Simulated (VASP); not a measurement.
# Gap, carriers and strain in KI (Pm-3m), part 6 of 6

The runs below take KI at its given cell and follow the band edges through several levels. The start is a computed cell from the Materials Project.

VASP 6.6.1, plane waves and PAW; the level of theory is named at each step.

So far, least gap on mesh and path (eV): step 3 (bands on a dense mesh, LDA) 3.00; step 5 (bands with spin-orbit coupling, LDA, spin-orbit coupling) 2.93; step 8 (bands on the mesh of the strain series, LDA) 3.00; step 10 (bands of the strained cell, strain hydrostatic -0.5 %, LDA) 3.03; step 14 (bands of the strained cell, strain along x -0.5 %, LDA) 2.99.

**18. Orbitals for bands with HSE06**

This step: PBE; plane waves and PAW (K_sv, I) (VASP 6.6.1).

The hybrid starts from PBE orbitals, which saves many expensive cycles.

The input, INCAR:

```
SYSTEM = KI
PREC = Accurate
ENCUT = 400
EDIFF = 1E-05
NELM = 100
ISMEAR = 0
SIGMA = 0.02
LREAL = .FALSE.
ALGO = Normal
GGA = PE
NBANDS = 14
LORBIT = 11
LWAVE = .TRUE.
LCHARG = .FALSE.
KPAR = 4
```

The input, POSCAR:

```
KI
1.0
    4.2911970000      0.0000000000      0.0000000000
    0.0000000000      4.2911970000      0.0000000000
    0.0000000000      0.0000000000      4.2911970000
K I
1 1
Direct
    0.0000000000      0.0000000000      0.0000000000
    0.5000000000      0.5000000000      0.5000000000
```

The input, KPOINTS:

```
Automatic mesh
0
Gamma
4 4 4
0 0 0
```

The projector-augmented-wave data sets are K_sv and I (LDA family, release 64).

On the command line:

```sh
mpirun -np 4 vasp_std
```

The program printed:

```text
[banner, memory and clock lines left out]
running    4 mpi-ranks, on    1 nodes
 distrk:  each k-point on    1 cores,    4 groups
 distr:  one band on    1 cores,    1 groups

 POSCAR found type information on POSCAR K I
 POSCAR found :  2 types and       2 ions
|                                                                             |
|               ----> ADVICE to this user running VASP <----                  |
|                                                                             |
|     You enforced a specific xc type in the INCAR file but a different       |
|     [... a line on the potential file left out ...]
|     I HOPE YOU KNOW WHAT YOU ARE DOING!                                     |
|                                                                             |

 LDA part: xc-table for (Slater+PW92), standard interpolation
 POSCAR, INCAR and KPOINTS ok, starting setup
 FFT: planning ... GRIDC
 FFT: planning ... GRID_SOFT
 FFT: planning ... GRID
 WAVECAR not read
 entering main loop
       N       E                     dE             d eps       ncg     rms          rms(c)
DAV:   1     0.820662062801E+02    0.82066E+02   -0.58165E+03   280   0.806E+02
DAV:   2    -0.651812200096E+00   -0.82718E+02   -0.77613E+02   352   0.224E+02
DAV:   3    -0.529495663622E+01   -0.46431E+01   -0.46257E+01   388   0.447E+01
DAV:   4    -0.549445132576E+01   -0.19949E+00   -0.19941E+00   450   0.944E+00
DAV:   5    -0.549614206033E+01   -0.16907E-02   -0.16907E-02   382   0.908E-01    0.286E+00
DAV:   6    -0.540799654796E+01    0.88146E-01   -0.69513E-02   334   0.170E+00    0.201E+00
DAV:   7    -0.539002184139E+01    0.17975E-01   -0.95807E-02   352   0.182E+00    0.701E-01
DAV:   8    -0.539238828836E+01   -0.23664E-02   -0.13207E-02   346   0.747E-01    0.111E-01
DAV:   9    -0.539247591276E+01   -0.87624E-04   -0.39101E-04   376   0.142E-01    0.693E-02
DAV:  10    -0.539254367752E+01   -0.67765E-04   -0.75382E-05   350   0.552E-02    0.216E-02
DAV:  11    -0.539255830853E+01   -0.14631E-04   -0.25447E-05   308   0.336E-02    0.162E-02
DAV:  12    -0.539255814944E+01    0.15910E-06   -0.89894E-07   272   0.727E-03
   1 F= -.53925581E+01 E0= -.53925581E+01  d E =-.143209E-31
 writing wavefunctions
```

Run time: 2.6 s. Hardware: 4 MPI ranks of Intel Xeon Platinum 8488C (Sapphire Rapids), shared host; peak memory 0.57 GiB; 8 s of CPU time.

From OUTCAR (step 18):

```text
   k-points           NKPTS =     10   k-points in BZ     NKDIM =     10   number of bands    NBANDS=     14

   NELECT =      16.0000    total number of electrons

 E-fermi :   1.1003

 k-point     1 :       0.0000    0.0000    0.0000
  band No.  band energies     occupation
    ...
      4     -11.9086      2.00000
      5     -10.2301      2.00000
      6       0.5782      2.00000
      7       0.5782      2.00000
      8       0.5782      2.00000
      9       4.2688      0.00000
     10       5.7110      0.00000
     11       5.7110      0.00000
     12       9.3214      0.00000
     13       9.3214      0.00000
    ...

  Total        0.2720058      0.2720058      0.2720058     -0.0000000     -0.0000000      0.0000000
  in kB        5.5151001      5.5151001      5.5151001     -0.0000000     -0.0000000      0.0000000
  external PRESSURE =       5.5151001 kB  Pullay stress =       0.0000000 kB

  FREE ENERGIE OF THE ION-ELECTRON SYSTEM (eV)
  ---------------------------------------------------
  free  energy   TOTEN  =        -5.3925581494 eV

  energy  without entropy=       -5.3925581494  energy(sigma->0) =       -5.39255815

[... 7 parts as in an earlier step ...]

[... 10 further parts left out ...]
```

The PAW data sets were made with LDA, a small mismatch for this functional.

A gap read on the k-mesh alone can miss the band edges.

Numbers from this step:

| Quantity | Value |
| --- | --- |
| bands | 14 |
| irreducible k-points | 10 |
| symmetry operations | 48 |
| free energy (TOTEN) | -5.393 eV |
| Fermi energy | 1.100 eV |
| pressure | 0.5515 GPa |
| gap on the k-mesh | 3.331 eV |
| least direct gap on the k-mesh | 3.691 eV |

At this level the gap is 3.33 eV on the k-mesh of the self-consistent run, which can miss the band edges.

**19. Bands with HSE06**

This step: HSE06; plane waves and PAW (K_sv, I) (VASP 6.6.1).

A quarter of screened exact exchange corrects much of the semilocal gap error; its cost forces a coarser mesh.

The input, INCAR:

```
SYSTEM = KI
PREC = Accurate
ENCUT = 400
EDIFF = 1E-06
NELM = 100
ISMEAR = 0
SIGMA = 0.02
LREAL = .FALSE.
ALGO = Normal
LHFCALC = .TRUE.
AEXX = 0.25
GGA = PE
HFSCREEN = 0.2
LASPH = .TRUE.
NBANDS = 14
PRECFOCK = Fast
LORBIT = 11
LWAVE = .FALSE.
LCHARG = .FALSE.
KPAR = 4
ISIF = 2
```

POSCAR is that of step 18.

KPOINTS is that of step 18.

The input, KPOINTS_OPT:

```
Line mode
8
Line-mode
Reciprocal
  0.00000000   0.00000000   0.00000000 GAMMA
  0.00000000   0.50000000   0.00000000 X

  0.00000000   0.50000000   0.00000000 X
  0.50000000   0.50000000   0.00000000 M

  0.50000000   0.50000000   0.00000000 M
  0.00000000   0.00000000   0.00000000 GAMMA

  0.00000000   0.00000000   0.00000000 GAMMA
  0.50000000   0.50000000   0.50000000 R

  0.50000000   0.50000000   0.50000000 R
  0.00000000   0.50000000   0.00000000 X

  0.50000000   0.50000000   0.00000000 M
  0.50000000   0.50000000   0.50000000 R
```

The run starts from files that an earlier step left in the folder.

On the command line:

```sh
mpirun -np 4 vasp_std
```

The program printed:

```text
[banner, memory and clock lines left out]
running    4 mpi-ranks, on    1 nodes
 distrk:  each k-point on    1 cores,    4 groups
 distr:  one band on    1 cores,    1 groups

 POSCAR found type information on POSCAR K I
 POSCAR found :  2 types and       2 ions
 [... a notice as in an earlier step ...]

 LDA part: xc-table for (Slater+PW92), standard interpolation
 found WAVECAR, reading the header
 POSCAR, INCAR and KPOINTS ok, starting setup
 FFT: planning ... GRIDC
 FFT: planning ... GRID_SOFT
 FFT: planning ... GRID
 reading WAVECAR
 the WAVECAR file was read successfully
 initial charge from wavefunction
 entering main loop
       N       E                     dE             d eps       ncg     rms          rms(c)
DAV:   1    -0.628179028500E+01   -0.62818E+01   -0.31374E-01   304   0.497E+00    0.397E+00
DAV:   2    -0.628442981329E+01   -0.26395E-02   -0.10799E-02   354   0.687E-01    0.251E+00
DAV:   3    -0.628393144452E+01    0.49837E-03   -0.33704E-04   356   0.162E-01    0.148E+00
DAV:   4    -0.628372963358E+01    0.20181E-03   -0.79132E-05   402   0.757E-02    0.864E-01
DAV:   5    -0.628365893344E+01    0.70700E-04   -0.28304E-05   382   0.410E-02    0.502E-01
DAV:   6    -0.628363572074E+01    0.23213E-04   -0.11171E-05   388   0.223E-02    0.290E-01
DAV:   7    -0.628362828769E+01    0.74331E-05   -0.34070E-06   396   0.122E-02    0.169E-01
DAV:   8    -0.628362606644E+01    0.22213E-05   -0.15052E-06   352   0.820E-03    0.972E-02
DAV:   9    -0.628362560129E+01    0.46514E-06   -0.49653E-07   290   0.529E-03
   1 F= -.62836256E+01 E0= -.62836256E+01  d E =-.139965E-12
 Start KPOINTS_OPT (optional k-point list driver)
k-point batch [1-10\48]
       N       E                     dE             ncg
DAV:   1    -0.669999562502E+03   -0.24878E+04      280
DAV:   2    -0.164063359291E+04   -0.97063E+03      346
DAV:   3    -0.171360401328E+04   -0.72970E+02      382
DAV:   4    -0.171666263651E+04   -0.30586E+01      474
DAV:   5    -0.171672126887E+04   -0.58632E-01      384
DAV:   6    -0.171672259091E+04   -0.13220E-02      438
DAV:   7    -0.171672262213E+04   -0.31213E-04      332
DAV:   8    -0.171672262249E+04   -0.36046E-06      254
[...]
k-point batch [41-48\48]
       N       E                     dE             ncg
DAV:   1    -0.402664825052E+02   -0.45184E+04      224
DAV:   2    -0.682420510072E+03   -0.64215E+03      284
DAV:   3    -0.727434745610E+03   -0.45014E+02      304
DAV:   4    -0.729182747563E+03   -0.17480E+01      376
DAV:   5    -0.729215246997E+03   -0.32499E-01      318
DAV:   6    -0.729216056647E+03   -0.80965E-03      358
DAV:   7    -0.729216077504E+03   -0.20857E-04      286
DAV:   8    -0.729216077806E+03   -0.30123E-06      238
```

Wall time 92 s (4 MPI ranks); peak memory 1.1 GiB.

From OUTCAR (step 19):

```text
   k-points           NKPTS =     10   k-points in BZ     NKDIM =     64   number of bands    NBANDS=     14

   NELECT =      16.0000    total number of electrons

  exchange ACFDT corr.  =         0.00000000  see jH, gK, PRB 81, 115126

 E-fermi :   0.3385

 k-point     1 :       0.0000    0.0000    0.0000
  band No.  band energies     occupation
    ...
      4     -13.6381      2.00000
      5     -11.8785      2.00000
      6      -0.1455      2.00000
      7      -0.1455      2.00000
      8      -0.1455      2.00000
      9       4.5695      0.00000
     10       6.0703      0.00000
     11       6.0703      0.00000
     12      10.0945      0.00000
     13      10.0945      0.00000
    ...

  Total        0.1400587      0.1400587      0.1400587     -0.0000000      0.0000000     -0.0000000
  in kB        2.8397839      2.8397839      2.8397839     -0.0000000      0.0000000     -0.0000000
  external PRESSURE =       2.8397839 kB  Pullay stress =       0.0000000 kB

 POSITION                                       TOTAL-FORCE (eV/Angst)
 -----------------------------------------------------------------------------------
      0.00000      0.00000      0.00000         0.000000      0.000000      0.000000
      2.14560      2.14560      2.14560         0.000000      0.000000      0.000000
 -----------------------------------------------------------------------------------
    total drift:                                0.000001      0.000001      0.000001

  FREE ENERGIE OF THE ION-ELECTRON SYSTEM (eV)
  ---------------------------------------------------
  free  energy   TOTEN  =        -6.2836256013 eV

  energy  without entropy=       -6.2836256013  energy(sigma->0) =       -6.28362560

[... 7 parts as in an earlier step ...]

[... 9 further parts left out ...]
```

The k-mesh is coarse for exact exchange; levels may shift by about 0.1 eV on a finer one.

This step gave:

```yaml
scf_cycles: 9
free_energy_toten: -6.284 eV
fermi_energy: 0.3385 eV
pressure: 0.2840 GPa
least_gap_on_mesh_and_path: 4.324 eV
least_direct_gap_on_mesh_and_path: 4.715 eV
```

The electronic bands at the labelled points (eV, zero at the valence-band top; v1 is the highest filled band, c1 the lowest empty one):

```tsv
point	v3	v2	v1	c1	c2	c3	c4
Γ	-0.39	-0.39	-0.39	4.32	5.83	5.83	9.85
0.57 of the way	-1.79	-0.33	-0.33	5.60	6.45	7.55	9.63
X	-2.44	-0.30	-0.30	6.51	7.43	8.10	8.24
0.43 of the way	-2.23	-0.99	-0.19	6.32	6.85	8.34	8.76
M	-1.85	-1.85	0.00	4.92	6.84	8.06	8.06
0.57 of the way	-1.35	-1.08	-0.29	5.83	6.63	7.43	8.97
Γ	-0.39	-0.39	-0.39	4.32	5.83	5.83	9.85
0.57 of the way	-1.41	-1.33	-1.33	6.71	7.19	7.19	8.39
R	-1.77	-1.77	-1.77	6.63	6.63	6.63	10.35
0.57 of the way	-2.08	-0.97	-0.88	6.44	6.93	7.85	8.31
X	-2.44	-0.30	-0.30	6.51	7.43	8.10	8.24
jump to M	-1.85	-1.85	0.00	4.92	6.84	8.06	8.06
0.57 of the way	-1.80	-1.80	-1.19	5.79	7.06	7.06	9.08
R	-1.77	-1.77	-1.77	6.63	6.63	6.63	10.35
```

Of the projections kept (K, I), the largest for each band there; the rest of the weight can lie on other orbitals:

```tsv
point	v3	v2	v1	c1	c2	c3	c4
Γ	I 0.99	I 0.99	I 0.99	I 0.63	K 0.71	K 0.71	K 0.88
X	I 0.97	I 0.99	I 0.99	I 0.63	K 1.00	I 1.00	I 0.61
M	I 0.96	I 0.96	I 1.00	K 0.69	K 0.58	K 0.78	K 0.78
Γ	I 0.99	I 0.99	I 0.99	I 0.63	K 0.71	K 0.71	K 0.88
R	I 0.98	I 0.98	I 0.98	K 0.53	K 0.53	K 0.53	K 0.75
X	I 0.97	I 0.99	I 0.99	I 0.63	K 1.00	I 1.00	I 0.61
```

The electronic bands as a text plot (rows in eV, shown from -2.4 to 7.7 only):

```
    7.5 |    +  ++           ++        ++          +   +++ ++
    7.0 |   +  +  ++++++++               +++     ++ +++   +  +
    6.6 |    ++ +++       ++++++     ++++++ ++++++++++ +++    +++
    6.2 |  ++ ++   +        +  +++ ++      +     +++          +
    5.8 |+++ +      +     ++ ++ +++  ++                      +
    5.4 |   +        +         +                           ++
    4.9 |  +          ++++                                +
    4.5 |++                     +++++
    4.1 |
    3.7 |
    3.3 |
    2.8 |
    2.4 |
    2.0 |
    1.6 |
    1.1 |
    0.7 |
    0.3 |
   -0.1 |     *****************                          **
   -0.5 |*****   **            ********               ***  *
   -1.0 |  *       *         ***     ****           **      *
   -1.4 |   *       *       ***        *****     ***         **
   -1.8 |    *       ********               ********      *******
   -2.2 |     *******                               ******
         Γ      X      M          Γ            R        X|M     R
```

At this level the gap is 4.32 eV.

**20. Summary of results**

```json
{"gap, LDA": "3.00 eV", "gap with spin-orbit coupling": "2.93 eV", "gap, HSE06 without spin-orbit coupling": "4.32 eV", "electron masses, over the table's valid entries, with spin-orbit coupling": "0.27 to 0.27 electron masses", "hole masses, over the table's valid entries, with spin-orbit coupling": "0.35 to 2.6 electron masses", "mean electronic dielectric constant": "3.35"}
```

What this shows: In this Pm-3m structure the LDA gap is 3.00 eV and indirect; the smallest direct gap is 3.37 eV. Spin-orbit coupling changes the gap by -63 meV on the same mesh. HSE06, on a coarser mesh, gives 4.32 eV, 1.33 eV more. The masses of the two step lengths differ by up to 3 %, so the edges with valid masses are near parabolic there; other directions were not tested. The strain series leaves spin-orbit coupling out, which matters to this gap, so its slopes would differ with it. Stretching all axes by 0.5 % moves the gap by -36 meV. Where a small direct gap sets a mass, a semilocal functional that makes the gap too small makes the mass too light; phonons, excitons and temperature are left out.

[Lines on the potential files, build, host, timing and source positions are cut from VASP's logs without a mark.]

[Logs are printed without paths, hosts, clocks, repeated set-up lines and the standing remarks that a program may print on its own settings, such as how far it seeks lower states.]

[Hosts, paths, dates, database ids (printed as entryN), source tags and the programs' standing remarks are cut or masked in the printed files.]

[In band tables of VASP the shares of atoms and orbitals are scaled to a sum of 1 inside the atoms' spheres.]

[Gaps and slopes under strain along one axis are those of the sampled path and mesh points; where strain splits equal valleys, another of them can be the edge.]
